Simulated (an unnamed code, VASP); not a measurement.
# HfO2 (P2_1/c): VASP beside the unnamed code, part 2 of 2

Wanted: the spread between two codes on one cell, functional and k mesh. The cell is taken from a series of runs on this material, whose earlier steps may have relaxed, scaled, displaced or heated it; both programs get it as it stands.

VASP 6.6.1 and the unnamed code.

So far: Set-up; VASP: single point, PBE0 form with 20.2 % exact exchange.

**3. The unnamed code: single point, PBE0 form with 20.2 % exact exchange**

Level of this step: the unnamed code beside VASP: Kohn-Sham DFT, plane waves, PBE0 form with 20.2 % exact exchange (unnamed code).

The unnamed code runs on its default PAW (the set named soft_2) files.

The same cell, functional and mesh now go to the unnamed code.

File input.yaml:

```yaml
crystal:
  lattice:
    - [5.095665015, 0.0, -0.00190392]
    - [0.0, 5.177023275, 0.0]
    - [-0.87836985, 0.0, 5.19697868]
  atoms:
    - { symbol: Hf, position: [0.2765244387922, 0.4583376899675, 0.7077779904331] }
    - { symbol: Hf, position: [0.7234755612078, 0.9583376899675, 0.7922220095669] }
    - { symbol: Hf, position: [0.7234755612078, 0.5416623100325, 0.2922220095669] }
    - { symbol: Hf, position: [0.2765244387922, 0.04166231003247, 0.2077779904331] }
    - { symbol: O, position: [0.4475218063449, 0.7418619789718, 0.9801890601885] }
    - { symbol: O, position: [0.5524781936551, 0.2418619789718, 0.5198109398115] }
    - { symbol: O, position: [0.5524781936551, 0.2581380210282, 0.01981093981145] }
    - { symbol: O, position: [0.4475218063449, 0.7581380210282, 0.4801890601885] }
    - { symbol: O, position: [0.07213074472551, 0.337870550639, 0.3406192543659] }
    - { symbol: O, position: [0.9278692552745, 0.837870550639, 0.1593807456341] }
    - { symbol: O, position: [0.9278692552745, 0.662129449361, 0.6593807456341] }
    - { symbol: O, position: [0.07213074472551, 0.162129449361, 0.8406192543659] }
basis:
  ecutwfc: 420.0
  ecutrho_ratio: 4
  xc_grid: 2
  fft_grid_basis: typed
  precision: f64
kpoints:
  mp_grid: { grid: [2, 2, 2] }
  band_path: { path: [VBM, CBM], npoints: 1 }
hamiltonian:
  xc: { preset: pbe0, exx: 0.202 }
  pseudopotentials: { kind: paw }
scf:
  max_iter: 100
  occupations: { method: fixed }
output:
  forces: true
checkpoint:
  write: "../host.hyb.run"
  compress: false
  write_wavefunctions: true
  write_every: 100000
```

Run with:

```console
$ dft run input.yaml --threads 32 --pin off --max-ram 84787MiB --backend cuda --events-out ev --progress --plain --runs-dir out --max-vram 78GiB
```

Numbers of over 12 decimals in the logs are rounded to 6 here.

Log:

```text
Engine: dft, aarch64-unknown-linux-gnu
Pseudopotentials: kind: paw
Pseudopotential: Hf, paw, valence charge 26, recommended cutoff 420 eV (normal), Hf.paw
Pseudopotential: O, paw, valence charge 6, recommended cutoff 420 eV (normal), O.paw
Functional definition: unnamed
  parameter a_1 = 0.202
  exchange = (1 - a_1)*pbe_x + a_1*exact_x
  correlation = pbe_c
davidson cushion auto → on  (no smearing: the cushion is to keep the highest requested band from converging to the state above it; pin scf.eigensolver.cushion to override)
[...]
Crystal: 12 atoms, lattice volume = 137.090 Å³
Basis set: ecut = 420 eV, 2685 PW (Γ), exchange–correlation on 72×72×72 points (8 copies of the dense FFT grid, shifted against one another)
Bands: 92, of which v1, the nominal top of the filled ones, is band 76 counted from 1 (75 counted from 0)
Symmetry: 4 space group operations
Space group: P21/c (ITA 14), of the structure as read, at distance tolerance 5.2e-5 Å
k-points: 8
Non-local potential: Hf, projectors of the file, l = 0: 3, l = 1: 2, l = 2: 2, l = 3: 3
Non-local potential: O, projectors of the file, l = 0: 2, l = 1: 2, l = 2: 1
PAW form: soft (Blöchl's): semilocal exchange-correlation on the pseudo side does not see the compensation charge
PAW frozen core: Hf, regenerated for the run's functional, and the local potential with it (the file was generated under x = pbe(κ = 0.804, μ = 0.219515), c = pbe(β = 0.066725))
PAW frozen core: O, regenerated for the run's functional, and the local potential with it (the file was generated under x = pbe(κ = 0.804, μ = 0.219515), c = pbe(β = 0.066725))
PAW one-centre angular grid: Hf, 590 points (default); XC on 64 Gauss nodes
PAW one-centre angular grid: O, 110 points (default); XC on 64 Gauss nodes
Initial density: superposition of atomic densities (neutral atoms: chi_scale 0, normalization atom), corrected by the library's trained network
Initial wavefunctions: pseudopotential atomic-orbital guess
[...]
Functional: x = pbe(κ = 0.804, μ = 0.219515), c = pbe(β = 0.066725), warm-up for x = 0.798 pbe(κ = 0.804, μ = 0.219515) + 0.202 exact, c = pbe(β = 0.066725)
SCF iter   1: F=—  HF=-67446.582769 eV  |Δ(HF+E_count)|=         —  Δρ=3.04e-3  dr2=5.22e-3  Hψ=3011
preconditioner: auto → none  [insulator: Δε(μ)=4.106 eV  Ē_g=18.267 eV  n_scr=48 (ndim 8)  ℏωp=38.1 eV  f_vac=0.074]
SCF iter   2: F=—  HF=-67446.586886 eV  |Δ(HF+E_count)|=   4.12e-3  Δρ=1.75e-3  dr2=2.31e-3  Hψ=2830
SCF iter   3: F=-67446.586866 eV  HF=-67446.586939 eV  |Δ(HF+E_count)|=   5.29e-5  Δρ=9.63e-4  dr2=6.32e-4  Hψ=1935
SCF 1 stopped early in 3 iterations: F = -67446.586866 eV  dr2 = 6.32e-4
  greatest PAW one-centre occupation: 0.999 electrons in one spin orbital (limit 2), on the Hf atom at site 3 (counted from 0), in its partial waves of l = 0
[...]
Exchange kernel: α = 0.2020, full range, Wigner–Seitz truncation, v(0) = 3648.9345 eV·Å³, q-mesh 2×2×2, nearest image of the exchange supercell L = 10.19 Å, pair-density grid 30×30×30, without the augmentation charges, whose exchange is taken in its separable form by FFT convolution over the k-point mesh (sized by the pseudopotential files, 36×36×36 at the most), smooth part of the exact exchange by density-matrix co
Frozen-core exchange: fock
SCF iter   1: F=—  HF=-67440.354697 eV  |Δ(HF+E_count)|=         —  Δρ=9.19e-3  dr2=1.36e-1  Hψ=3602
preconditioner: auto → none  [insulator: Δε(μ)=6.184 eV  Ē_g=21.704 eV  n_scr=48 (ndim 8)  ℏωp=38.1 eV  f_vac=0.076]
SCF iter   2: F=—  HF=-67440.213310 eV  |Δ(HF+E_count)|=   1.41e-1  Δρ=6.46e-3  dr2=3.73e-2  Hψ=2902
[...]
SCF iter   8: F=-67440.251363 eV  HF=-67440.251363 eV  |Δ(HF+E_count)|=   1.56e-5  Δρ=1.30e-5  dr2=1.26e-6  Hψ=1987
SCF 2 stopped early in 8 iterations: F = -67440.251363 eV  dr2 = 1.26e-6
  Residual-converged pass: ⟨swp⟩=3.4  Hψ=2109  notcnv=0  max |occ|·‖R‖ = 6.7e-6 eV (tolerance 6.7e-6 eV)  dr2=1.26e-6  dr2_onsite=4.11e-8  max |Δocc| = 0.0e0
  greatest PAW one-centre occupation: 1.002 electrons in one spin orbital (limit 2), on the Hf atom at site 3 (counted from 0), in its partial waves of l = 0
hybrid outer 1: dexx = +5.223e-2 eV, tail = 1.87e-3 eV
[...]
Exchange kernel: α = 0.2020, full range, Wigner–Seitz truncation, v(0) = 3648.9345 eV·Å³, q-mesh 2×2×2, nearest image of the exchange supercell L = 10.19 Å, pair-density grid 30×30×30, without the augmentation charges, whose exchange is taken in its separable form by FFT convolution over the k-point mesh (sized by the pseudopotential files, 36×36×36 at the most), smooth part of the exact exchange by density-matrix co
Frozen-core exchange: fock
SCF iter   1: F=—  HF=-67440.250349 eV  |Δ(HF+E_count)|=         —  Δρ=8.71e-5  dr2=4.14e-6  Hψ=1624
[...]
SCF iter   5: F=-67440.250356 eV  HF=-67440.250356 eV  |Δ(HF+E_count)|=   7.73e-9  Δρ=4.50e-7  dr2=3.35e-10  Hψ=2129
SCF 3 converged in 5 iterations: F = -67440.250356 eV  dr2 = 3.35e-10
  Residual-converged pass: ⟨swp⟩=2.1  Hψ=1498  notcnv=0  max |occ|·‖R‖ = 8.7e-7 eV (tolerance 1.1e-6 eV)  dr2=3.33e-10  dr2_onsite=5.52e-11  max |Δocc| = 0.0e0
[...]
hybrid outer 2: dexx = +3.629e-6 eV, tail = 3.00e-7 eV, Δε = 5.75e-3 eV (about 2.43e-4 eV left of the loop's levels), ΔF = 5.08e-3 eV/Å (tail 1.30e-3)
[...]
Frozen-core exchange: fock
SCF iter   1: F=—  HF=-67440.250356 eV  |Δ(HF+E_count)|=         —  Δρ=3.24e-6  dr2=6.25e-9  Hψ=1741
[...]
SCF iter   2: F=-67440.250356 eV  HF=-67440.250356 eV  |Δ(HF+E_count)|=   1.50e-9  Δρ=8.28e-7  dr2=5.18e-10  Hψ=2358
SCF 4 converged in 2 iterations: F = -67440.250356 eV  dr2 = 5.18e-10
[...]
hybrid outer 3: dexx = +2.514e-9 eV, tail = 1.52e-9 eV, Δε = 6.56e-5 eV (about 1.00e-5 eV left of the loop's levels), ΔF = 7.64e-5 eV/Å (tail 1.02e-4)
[...]
NSCF: frozen V_eff on 80 k-points
[...]
NSCF: frozen V_eff on 80 k-points
[...]
NSCF: frozen V_eff on 80 k-points
[...]
NSCF: frozen V_eff on 80 k-points
[...]
NSCF: frozen V_eff on 7 k-points
[...]
NSCF: frozen V_eff on 16 k-points
[...]
NSCF: frozen V_eff on 27 k-points
[...]
NSCF: frozen V_eff on 14 k-points
[...]
NSCF: frozen V_eff on 7 k-points
[...]
NSCF: frozen V_eff on 2 k-points
hybrid SCF converged: 3 outer / 15 inner (+3 warm-up), last move |dexx| = 2.51e-9 eV, tail = 1.52e-9 eV
Stability not checked: this state was not tested for a lower state beside it, because the functional holds exact exchange (a hybrid, or Hartree-Fock), whose exchange loop this test does not read (fock_operator; see scf.lower_state_search)
Free energy (F): -67440.250356 eV
Frozen-core exchange: fock
Harris-Foulkes:  -67440.250356 eV  (|F-HF|=1.60e-10)
Internal energy: -67440.250356 eV  (E = F + TS)
E sigma→0 (E₀):  -67440.250356 eV
Fermi energy:    13.135861 eV
--- Per-component energies (eV) ---
  E_band       = -329.393163
  E_kinetic    = 3087.203557
  E_local      = -24449.660781  (includes V_loc(G=0)·N_el)
  E_nonlocal   = -4640.537292
  E_hartree    = 11190.379372
  E_xc         = -1455.269730
  E_vxc        = -1480.472651  (∫ρ·V_xc dr)
  E_exx        = -550.823855  (= α·E_x^exact, valence–valence)
  E_paw        = -28709.565186  (= ΣΔE_a)
  E_vpaw       = 5874.943454  (= ΣTr[D̂ρ^β])
  E_aug_tail   = 0.019755  (compensation charges beyond the density's cutoff)
  E_ewald      = -21915.462151
  E_core_change = 3.465955  (= ΣΔE_core)
  E_smearing   = -0.000000  (= −TS)
  E_closure    = 0.000001  (closes the sum)
  Σ components = -67440.250356   (vs F -67440.250356, Δ=0.00e0)
--- Forces (eV/Å), atoms counted from 1 ---
  atom   1  Hf    -0.01059587    -0.00214650    -0.00137824
  atom   2  Hf     0.01059587    -0.00214650     0.00137824
  atom   3  Hf     0.01059587     0.00214650     0.00137824
  atom   4  Hf    -0.01059587     0.00214650    -0.00137824
  atom   5  O     -0.00596978    -0.00170351    -0.00319181
  atom   6  O      0.00596978    -0.00170351     0.00319181
  [... 6 more lines of this table ...]
  max |Σ_I F_I| component: 8.67e-19 eV/Å
--- Band table (eV; the first three rows and the last of 8) ---
  k-point 0: bands = ["-49.3125", "-49.2885", "-49.2843", "-49.2835", "-17.4028", "-17.3578", "-17.3418", "-17.0844", "-17.0188", "-16.9722", "-16.9279", "-16.8985", "-16.8567", "-16.8382", "-16.7919"
  k-point 1: bands = ["-49.2998", "-49.2998", "-49.2846", "-49.2846", "-17.2391", "-17.2391", "-17.2155", "-17.2155", "-17.0812", "-17.0812", "-16.8934", "-16.8934", "-16.8769", "-16.8769", "-16.8242"
  k-point 2: bands = ["-49.3020", "-49.3020", "-49.2825", "-49.2825", "-17.2773", "-17.2773", "-17.1500", "-17.1500", "-17.0874", "-17.0874", "-16.9453", "-16.9453", "-16.9085", "-16.9085", "-16.7634"
  k-point 7: bands = ["-49.2958", "-49.2958", "-49.2885", "-49.2885", "-17.3800", "-17.3800", "-17.3328", "-17.3328", "-16.9208", "-16.9208", "-16.8590", "-16.8590", "-16.8489", "-16.8489", "-16.7765"
  guard bands above this table: 9 of the run's 92 bands. The solve was not asked for them (output.publish_guard_bands: true or output.eigenvalues: true publishes all)
```

Wall time 2.6 min (1 × NVIDIA GB200 (shared by up to 2 runs) with 32 threads of Arm Neoverse V2, shared host); peak memory 1.6 GiB.

The column dr2 measures how far the density is from self-consistency, as an energy; F and HF (Harris–Foulkes) agree once it is small.

**4. Side by side**

Known differences besides the potentials themselves: exact exchange at q = 0 is treated differently, which shows on coarse meshes; VASP keeps PBE cores, the unnamed code makes them for the functional; fixed occupations in the unnamed code, narrow Gaussian smearing in VASP; the data sets hold 152 valence electrons in the unnamed code (on its default PAW (the set named soft_2) files) and 88 in VASP; the cutoff is 420 eV in the unnamed code and 520 eV in VASP; VASP takes a coarser grid for exact exchange (PRECFOCK = Fast). Total energies have different zeros and are not compared.

Both answers:

| quantity | unnamed code | VASP | difference |
| --- | --- | --- | --- |
| gap on the k mesh (eV) | 6.006 | 5.957 | +0.049 |

Forces on 7 of the 12 atoms, those with the largest forces and the largest differences (eV/Å; atoms numbered as in POSCAR):

| atom | unnamed code x, y, z | VASP x, y, z |
| --- | --- | --- |
| Hf1 | -0.011, -0.002, -0.001 | -0.079, -0.041, -0.063 |
| Hf2 | 0.011, -0.002, 0.001 | 0.079, -0.041, 0.063 |
| Hf3 | 0.011, 0.002, 0.001 | 0.079, 0.041, 0.063 |
| Hf4 | -0.011, 0.002, -0.001 | -0.079, 0.041, -0.063 |
| O10 | 0.002, -0.003, -0.003 | 0.002, -0.011, -0.050 |
| O11 | 0.002, 0.003, -0.003 | 0.002, 0.011, -0.050 |
| O12 | -0.002, 0.003, 0.003 | -0.002, 0.011, 0.050 |

The forces differ by 41 meV/Å r.m.s., where the r.m.s. force is 0.005 eV/Å in the unnamed code and 0.044 eV/Å in VASP: the atoms lie near their places of rest in the unnamed code, so a percentage would say little (all taken over all components). A gap on the mesh is an upper bound, since the band edges may lie between its points; neither run holds spin-orbit coupling, which can move the band edges of a compound of Hf.

**5. What came out**

- r.m.s. force difference (single point, PBE0 form with 20.2 % exact exchange): 41 meV/Å
- difference in gap on the k mesh (single point, PBE0 form with 20.2 % exact exchange): 0.049 eV

What this shows: The r.m.s. force difference is 41 meV/Å (single point, PBE0 form with 20.2 % exact exchange), beyond the 12 meV/Å picked in this series as the mark of a large difference. The data sets hold unlike numbers of valence electrons (152 in the unnamed code and 88 in VASP), so part of the differences may come from the potentials. What causes the difference of the single point, PBE0 form with 20.2 % exact exchange pair stays open here. Such differences can come from data sets, numerical settings and the points named under the comparisons, not from the functional's error against experiment.

[Lines on the potential files, build, host, timing and source positions are cut from VASP's logs without a mark.]

[Logs are printed without paths, hosts, clocks, repeated set-up lines and the standing remarks that a program may print on its own settings, such as how far it seeks lower states.]

[Hosts, paths, dates, database ids (printed as entryN), source tags and the programs' standing remarks are cut or masked in the printed files.]

[VASP runs that did not converge can be left out without a line of their own.]
